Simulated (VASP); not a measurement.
# HgBr2 (Cmc2_1) in VASP: single point with PBEsol

Aim: the single point of HgBr2 with PBEsol.

Everything below comes from runs of VASP 6.6.1. Logs are shortened: lines on timing, memory, paths and dates and some standing lists are left out, and cuts for length are marked.

## (1) The cell of the first run

The structure is orthorhombic, space group Cmc2_1 (No. 36). The conventional cell has a = 4.530 Å, b = 6.805 Å, c = 12.652 Å, α = 90.00°, β = 90.00°, γ = 90.00°. Within 3.3 Å of Hg (site symmetry m) lie 6 Br at 2.49 to 3.16 Å. Within 3.3 Å of Br (site symmetry m) lie 3 Hg at 2.49 to 3.16 Å. Within 3.3 Å of Br (site symmetry m) lie 3 Hg at 2.49 to 3.15 Å.

## (2) Single point, PBEsol

INCAR reads:

```
PREC     = Accurate       # precision mode
ENCUT    = 520            # plane-wave cutoff, eV
EDIFF    = 1E-7           # SCF threshold, eV
ISMEAR   = 0              # smearing method
SIGMA    = 0.02           # smearing width, eV
LREAL    = F              # projectors in reciprocal space
LASPH    = T              # aspherical terms in the spheres
NELM     = 100            # most SCF steps
ALGO     = Normal         # electronic algorithm
ISIF     = 2              # what is computed and relaxed
LWAVE    = F              # write WAVECAR
LCHARG   = F              # write CHGCAR
GGA      = PS             # functional
NBANDS   = 35             # bands
```

KPOINTS reads:

```
Automatic mesh
0
Gamma
  8 8 4
```

POSCAR reads:

```
HgBr2
1.0
    2.2650753115     -3.4025197782      0.0000000000
    2.2650753115      3.4025197782      0.0000000000
    0.0000000000      0.0000000000     12.6520299365
Hg Br
2 4
Direct
    0.8436593648      0.1563406352      0.4960770285
    0.1563406352      0.8436593648      0.9960770285
    0.1228189367      0.8771810633      0.3692459366
    0.8771810633      0.1228189367      0.8692459366
    0.4361409216      0.5638590784      0.1226770349
    0.5638590784      0.4361409216      0.6226770349
```

Potentials or basis: VASP PAW PBE potentials, release 64 (Hg, Br).

On the command line:

```sh
cat potpaw_PBE.64/Hg/POTCAR potpaw_PBE.64/Br/POTCAR > POTCAR
mpirun -np 1 vasp_std > vasp.out
```

OUTCAR:

```text
PREC = Accurate
   ENCUT = 520
   EDIFF = 1E-7
   ISMEAR = 0
   LREAL = F
   LASPH = T
   NELM = 100
   ISIF = 2
   GGA = PS

 ion  position               nearest neighbor table
   1  0.844  0.156  0.496-   3 2.49   6 2.49   6 3.15   6 3.15   3 3.16   3 3.16
   2  0.156  0.844  0.996-   4 2.49   5 2.49   5 3.15   5 3.15   4 3.16   4 3.16
   3  0.123  0.877  0.369-   1 2.49   1 3.16   1 3.16
   4  0.877  0.123  0.869-   2 2.49   2 3.16   2 3.16
   5  0.436  0.564  0.123-   2 2.49   2 3.15   2 3.15
   6  0.564  0.436  0.623-   1 2.49   1 3.15   1 3.15

  LATTYP: Found a base centered orthorhombic cell.
 ALAT       =     4.5301506230
 B/A-ratio  =     1.5021662904
 C/A-ratio  =     2.7928497283

  Lattice vectors:

 A1 = (   2.2650753115,  -3.4025197782,   0.0000000000)
 A2 = (   2.2650753115,   3.4025197782,   0.0000000000)
 A3 = (   0.0000000000,   0.0000000000,  12.6520299365)

Analysis of symmetry for initial positions (statically):
=====================================================================
 Subroutine PRICEL returns:
 Original cell was already a primitive cell.

 Routine SETGRP: Setting up the symmetry group for a
 base centered orthorhombic supercell.

 Subroutine GETGRP returns: Found  4 space group operations
 (whereof  2 operations were pure point group operations)
 out of a pool of  8 trial point group operations.

The static configuration has the point symmetry C_1h.
 The point group associated with its full space group is C_2v.

Analysis of symmetry for dynamics (positions and initial velocities):
=====================================================================
 Subroutine PRICEL returns:
 Original cell was already a primitive cell.

 Routine SETGRP: Setting up the symmetry group for a
 base centered orthorhombic supercell.

 Subroutine GETGRP returns: Found  4 space group operations
 (whereof  2 operations were pure point group operations)
 out of a pool of  8 trial point group operations.

The dynamic configuration has the point symmetry C_1h.
 The point group associated with its full space group is C_2v.

 Subroutine INISYM returns: Found  4 space group operations
 (whereof  2 operations are pure point group operations),
 and found     1 'primitive' translations

----------------------------------------------------------------------------------------

                                     Primitive cell

  volume of cell :     195.0175

  direct lattice vectors                    reciprocal lattice vectors
     2.265075311 -3.402519778  0.000000000     0.220743212 -0.146949917  0.000000000
     2.265075311  3.402519778  0.000000000     0.220743212  0.146949917  0.000000000
     0.000000000  0.000000000 12.652029936     0.000000000  0.000000000  0.079038700

  length of vectors
     4.087506209  4.087506209 12.652029936     0.265182661  0.265182661  0.079038700

  position of ions in fractional coordinates (direct lattice)
     0.843659365  0.156340635  0.496077028
     0.156340635  0.843659365  0.996077028
     0.122818937  0.877181063  0.369245937
     0.877181063  0.122818937  0.869245937
     0.436140922  0.563859078  0.122677035
     0.563859078  0.436140922  0.622677035

  ion indices of the primitive-cell ions
   primitive index   ion index
                 1           1
                 2           2
                 3           3
                 4           4
                 5           5
                 6           6

----------------------------------------------------------------------------------------

 KPOINTS: Automatic mesh

Automatic generation of k-mesh.
 Grid dimensions read from file:
 generate k-points for:    8    8    4

 Generating k-lattice:

  Cartesian coordinates                     Fractional coordinates (reciprocal lattice)
     0.027592902 -0.018368740  0.000000000     0.125000000  0.000000000  0.000000000
     0.027592902  0.018368740  0.000000000     0.000000000  0.125000000  0.000000000
     0.000000000  0.000000000  0.019759675     0.000000000  0.000000000  0.250000000

  Length of vectors
     0.033147833  0.033147833  0.019759675

  Shift w.r.t. Gamma in fractional coordinates (k-lattice)
     0.000000000  0.000000000  0.000000000

 Subroutine IBZKPT returns following result:
 ===========================================

 Found     63 irreducible k-points:

 Following reciprocal coordinates:
            Coordinates               Weight
  0.000000  0.000000  0.000000      1.000000
  0.125000  0.000000  0.000000      4.000000
  0.250000  0.000000  0.000000      4.000000
  0.375000  0.000000  0.000000      4.000000
  0.500000  0.000000  0.000000      2.000000
  0.125000  0.125000  0.000000      2.000000
[... 16 lines left out ...]
  0.125000  0.000000  0.250000      8.000000
  0.250000  0.000000  0.250000      8.000000
 [... further k-points ...]
   k-points           NKPTS =     63   k-points in BZ     NKDIM =     63   number of bands    NBANDS=     35
   number of dos      NEDOS =    301   number of ions     NIONS =      6
   total plane-waves  NPLWV =  86400
   dimension x,y,z NGX =    30 NGY =   30 NGZ =   96
   dimension x,y,z NGXF=    60 NGYF=   60 NGZF=  192
   ions per type =               2   4
   NGX,Y,Z   is equivalent  to a cutoff of  12.20, 12.20, 12.61 a.u.
   NGXF,Y,Z  is equivalent  to a cutoff of  24.40, 24.40, 25.23 a.u.
 SYSTEM =  unknown system
   PREC   = accura    normal or accurate (medium, high low for compatibility)
   ISTART =      0    job   : 0-new  1-cont  2-samecut
   ICHARG =      2    charge: 1-file 2-atom 10-const
   ISPIN  =      1    spin polarized calculation?
   LNONCOLLINEAR =      F non collinear calculations
   LSORBIT =      F    spin-orbit coupling
   LASPH  =      T    aspherical Exc in radial PAW
   ENCUT  =  520.0 eV  38.22 Ry    6.18 a.u.   7.60  7.60 23.52*2*pi/ulx,y,z
   NELM   =    100;   NELMIN=  2; NELMDL= -5     # of ELM steps
   EDIFF  = 0.1E-06   stopping-criterion for ELM
   LREAL  =      F    real-space projection
   EDIFFG = 0.1E-05   stopping-criterion for IOM
   NSW    =      0    number of steps for IOM
   IBRION =     -1    ionic relax: 0-MD 1-quasi-New 2-CG
   NFREE  =      0    steps in history (QN), initial steepest desc. (CG)
   ISIF   =      2    stress and relaxation
   ISYM   =      2    0-nonsym 1-usesym 2-fastsym
   POTIM  = 0.5000    time-step for ionic-motion
   TEBEG  =    0.0;   TEEND  =   0.0 temperature during run
   PSTRESS=    0.0 pullay stress
   NELECT =      52.0000    total number of electrons
   NUPDOWN=      -1.0000    fix difference up-down
   EMIN   =  10.00;   EMAX   =-10.00  energy-range for DOS
   EFERMI =   0.00;   METHOD = LEGACY
   ISMEAR =     0;   SIGMA  =   0.02  broadening in eV -4-tet -1-fermi 0-gaus
   EFERMI_NEDOS =   21; number of points for ismear=-14 and -15
   IALGO  =     38    algorithm
   IMIX   =      4    mixing-type and parameters
     AMIX     =   0.40;   BMIX     =  1.00
     AMIX_MAG =   1.60;   BMIX_MAG =  1.00
  volume/ion in A,a.u.               =      32.50       219.34
  Fermi-wavevector in a.u.,A,eV,Ry     =   1.053703  1.991209 15.106405  1.110289
  Thomas-Fermi vector in A             =   2.188835
   LORBIT       =      0    0 simple, 1 ext, 2 COOP (PROOUT), +10 PAW based schemes
   GGA     = PS    functional components
   LHFCALC =     F    Hartree Fock is set to
   AEXX    =    0.0000 exact exchange contribution
   IVDW    =     0    specifies the selected vdW correction
   LEPSILON=     F    determine dielectric tensor
   LRPA    =     F    only Hartree local field effects (RPA)
 non-spin polarized calculation
 Gauss-broadening in eV      SIGMA  =   0.02
  energy-cutoff  :      520.00
  volume of cell :      195.02
 maximum number of plane-waves:      5289
   NGX = 15   NGY = 15   NGZ = 47

 number of electron      52.0000000 magnetization

 Free energy of the ion-electron system (eV)
  ---------------------------------------------------
  ext. energy  EPLUGINS =         0.00000000
  ---------------------------------------------------
  free energy    TOTEN  =       -11.15558733 eV

  energy without entropy =      -11.15558733  energy(sigma->0) =      -11.15558733

 E-fermi :  -0.5800     XC(G=0):  -8.4267

 val. band max:       -0.6969419770   @ k =   0.0000   0.0000   0.5000
 cond. band min:       1.5329898744   @ k =   0.0000   0.0000   0.0000
 fundamental gap:      2.2299318514
 Fermi energy:        -0.5799554078

 k-point     1 :       0.0000    0.0000    0.0000
  band No.  band energies     occupation
      1     -14.7216      2.00000
      2     -14.5853      2.00000
      3     -14.2572      2.00000
      4     -14.0910      2.00000
      5      -6.9484      2.00000
      6      -6.8697      2.00000
[... 27 lines left out ...]
     34       8.1314      0.00000
     35       8.6168      0.00000

 k-point     2 :       0.1250    0.0000    0.0000
  band No.  band energies     occupation
      1     -14.6817      2.00000
      2     -14.5516      2.00000
      3     -14.2476      2.00000
      4     -14.0916      2.00000
      5      -6.9313      2.00000
      6      -6.8521      2.00000
[... 27 lines left out ...]
     34       8.2157      0.00000
     35       8.5460      0.00000

 k-point     3 :       0.2500    0.0000    0.0000
  band No.  band energies     occupation
      1     -14.5799      2.00000
      2     -14.4681      2.00000
      3     -14.2247      2.00000
      4     -14.0959      2.00000
      5      -6.8894      2.00000
      6      -6.8153      2.00000
[... 27 lines left out ...]
     34       7.9123      0.00000
     35       8.1946      0.00000
[... 723 lines left out ...]
 k-point    23 :       0.1250    0.0000    0.2500
  band No.  band energies     occupation
      1     -14.6672      2.00000
      2     -14.5777      2.00000
      3     -14.2178      2.00000
      4     -14.1099      2.00000
      5      -6.9193      2.00000
      6      -6.8633      2.00000
[... 27 lines left out ...]
     34       7.9999      0.00000
     35       8.7527      0.00000

 k-point    24 :       0.2500    0.0000    0.2500
  band No.  band energies     occupation
      1     -14.5675      2.00000
      2     -14.4907      2.00000
      3     -14.1996      2.00000
      4     -14.1108      2.00000
      5      -6.8785      2.00000
      6      -6.8262      2.00000
[... 27 lines left out ...]
     34       7.8414      0.00000
     35       8.2440      0.00000

 [... further k-points ...]

------------------------ aborting loop because EDIFF is reached ----------------------------------------

  FORCE on cell =-STRESS in cart. coord.  units (eV):
  Direction    XX          YY          ZZ          XY          YZ          ZX
  --------------------------------------------------------------------------------------
  -------------------------------------------------------------------------------------
  Total        0.0693914      0.5323664      0.3704919      0.0000000      0.0000000      0.0000000
  in kB        0.5700887      4.3736873      3.0437976      0.0000000      0.0000000      0.0000000
  external PRESSURE =       2.6625245 kB  Pullay stress =       0.0000000 kB

 VOLUME and BASIS-vectors are now :
 -----------------------------------------------------------------------------
  energy-cutoff  :      520.00
  volume of cell :      195.02
      direct lattice vectors                 reciprocal lattice vectors
     2.265075311 -3.402519778  0.000000000     0.220743212 -0.146949917  0.000000000
     2.265075311  3.402519778  0.000000000     0.220743212  0.146949917  0.000000000
     0.000000000  0.000000000 12.652029936     0.000000000  0.000000000  0.079038700

 POSITION                                       TOTAL-FORCE (eV/Angst)
 -----------------------------------------------------------------------------------
      2.26508     -2.33862      6.27638         0.000000      0.000253      0.000143
      2.26508      2.33862     12.60240         0.000000     -0.000253      0.000143
      2.26508      2.56673      4.67171         0.000000     -0.060059     -0.063608
      2.26508     -2.56673     10.99773         0.000000      0.060059     -0.063608
      2.26508      0.43456      1.55211         0.000000     -0.059105      0.063465
      2.26508     -0.43456      7.87813         0.000000      0.059105      0.063465
 -----------------------------------------------------------------------------------
    total drift:                                0.000000     -0.000000     -0.000435

  FREE ENERGIE OF THE ION-ELECTRON SYSTEM (eV)
  ---------------------------------------------------
  free  energy   TOTEN  =       -11.1555873340 eV

  energy  without entropy=      -11.1555873340  energy(sigma->0) =      -11.15558733
```

Wall time 5.3 min (1 thread of AMD EPYC 7R13 (Zen 3), shared host); peak memory 0.47 GiB.

Results:

| Property | Result |
| --- | --- |
| Free energy | -11.1556 eV |
| Pressure | 0.3 GPa |
| Largest force | 0.087 eV/Å |
| Band gap on the k mesh | 2.23 eV (least direct gap 2.26 eV) |

Forces on the atoms (eV/Å):
```
Hg   0.000  0.000  0.000
Hg   0.000  0.000  0.000
Br   0.000 -0.060 -0.064
Br   0.000  0.060 -0.064
Br   0.000 -0.059  0.063
Br   0.000  0.059  0.063
```

Caveat: the PAW data sets were made with another functional, which shifts forces and pressure a little; spin-orbit coupling is left out, which moves the levels of the heavy elements; this functional lacks dispersion, which binds layers or chains, so the pressure and a relaxed spacing across them are unreliable.
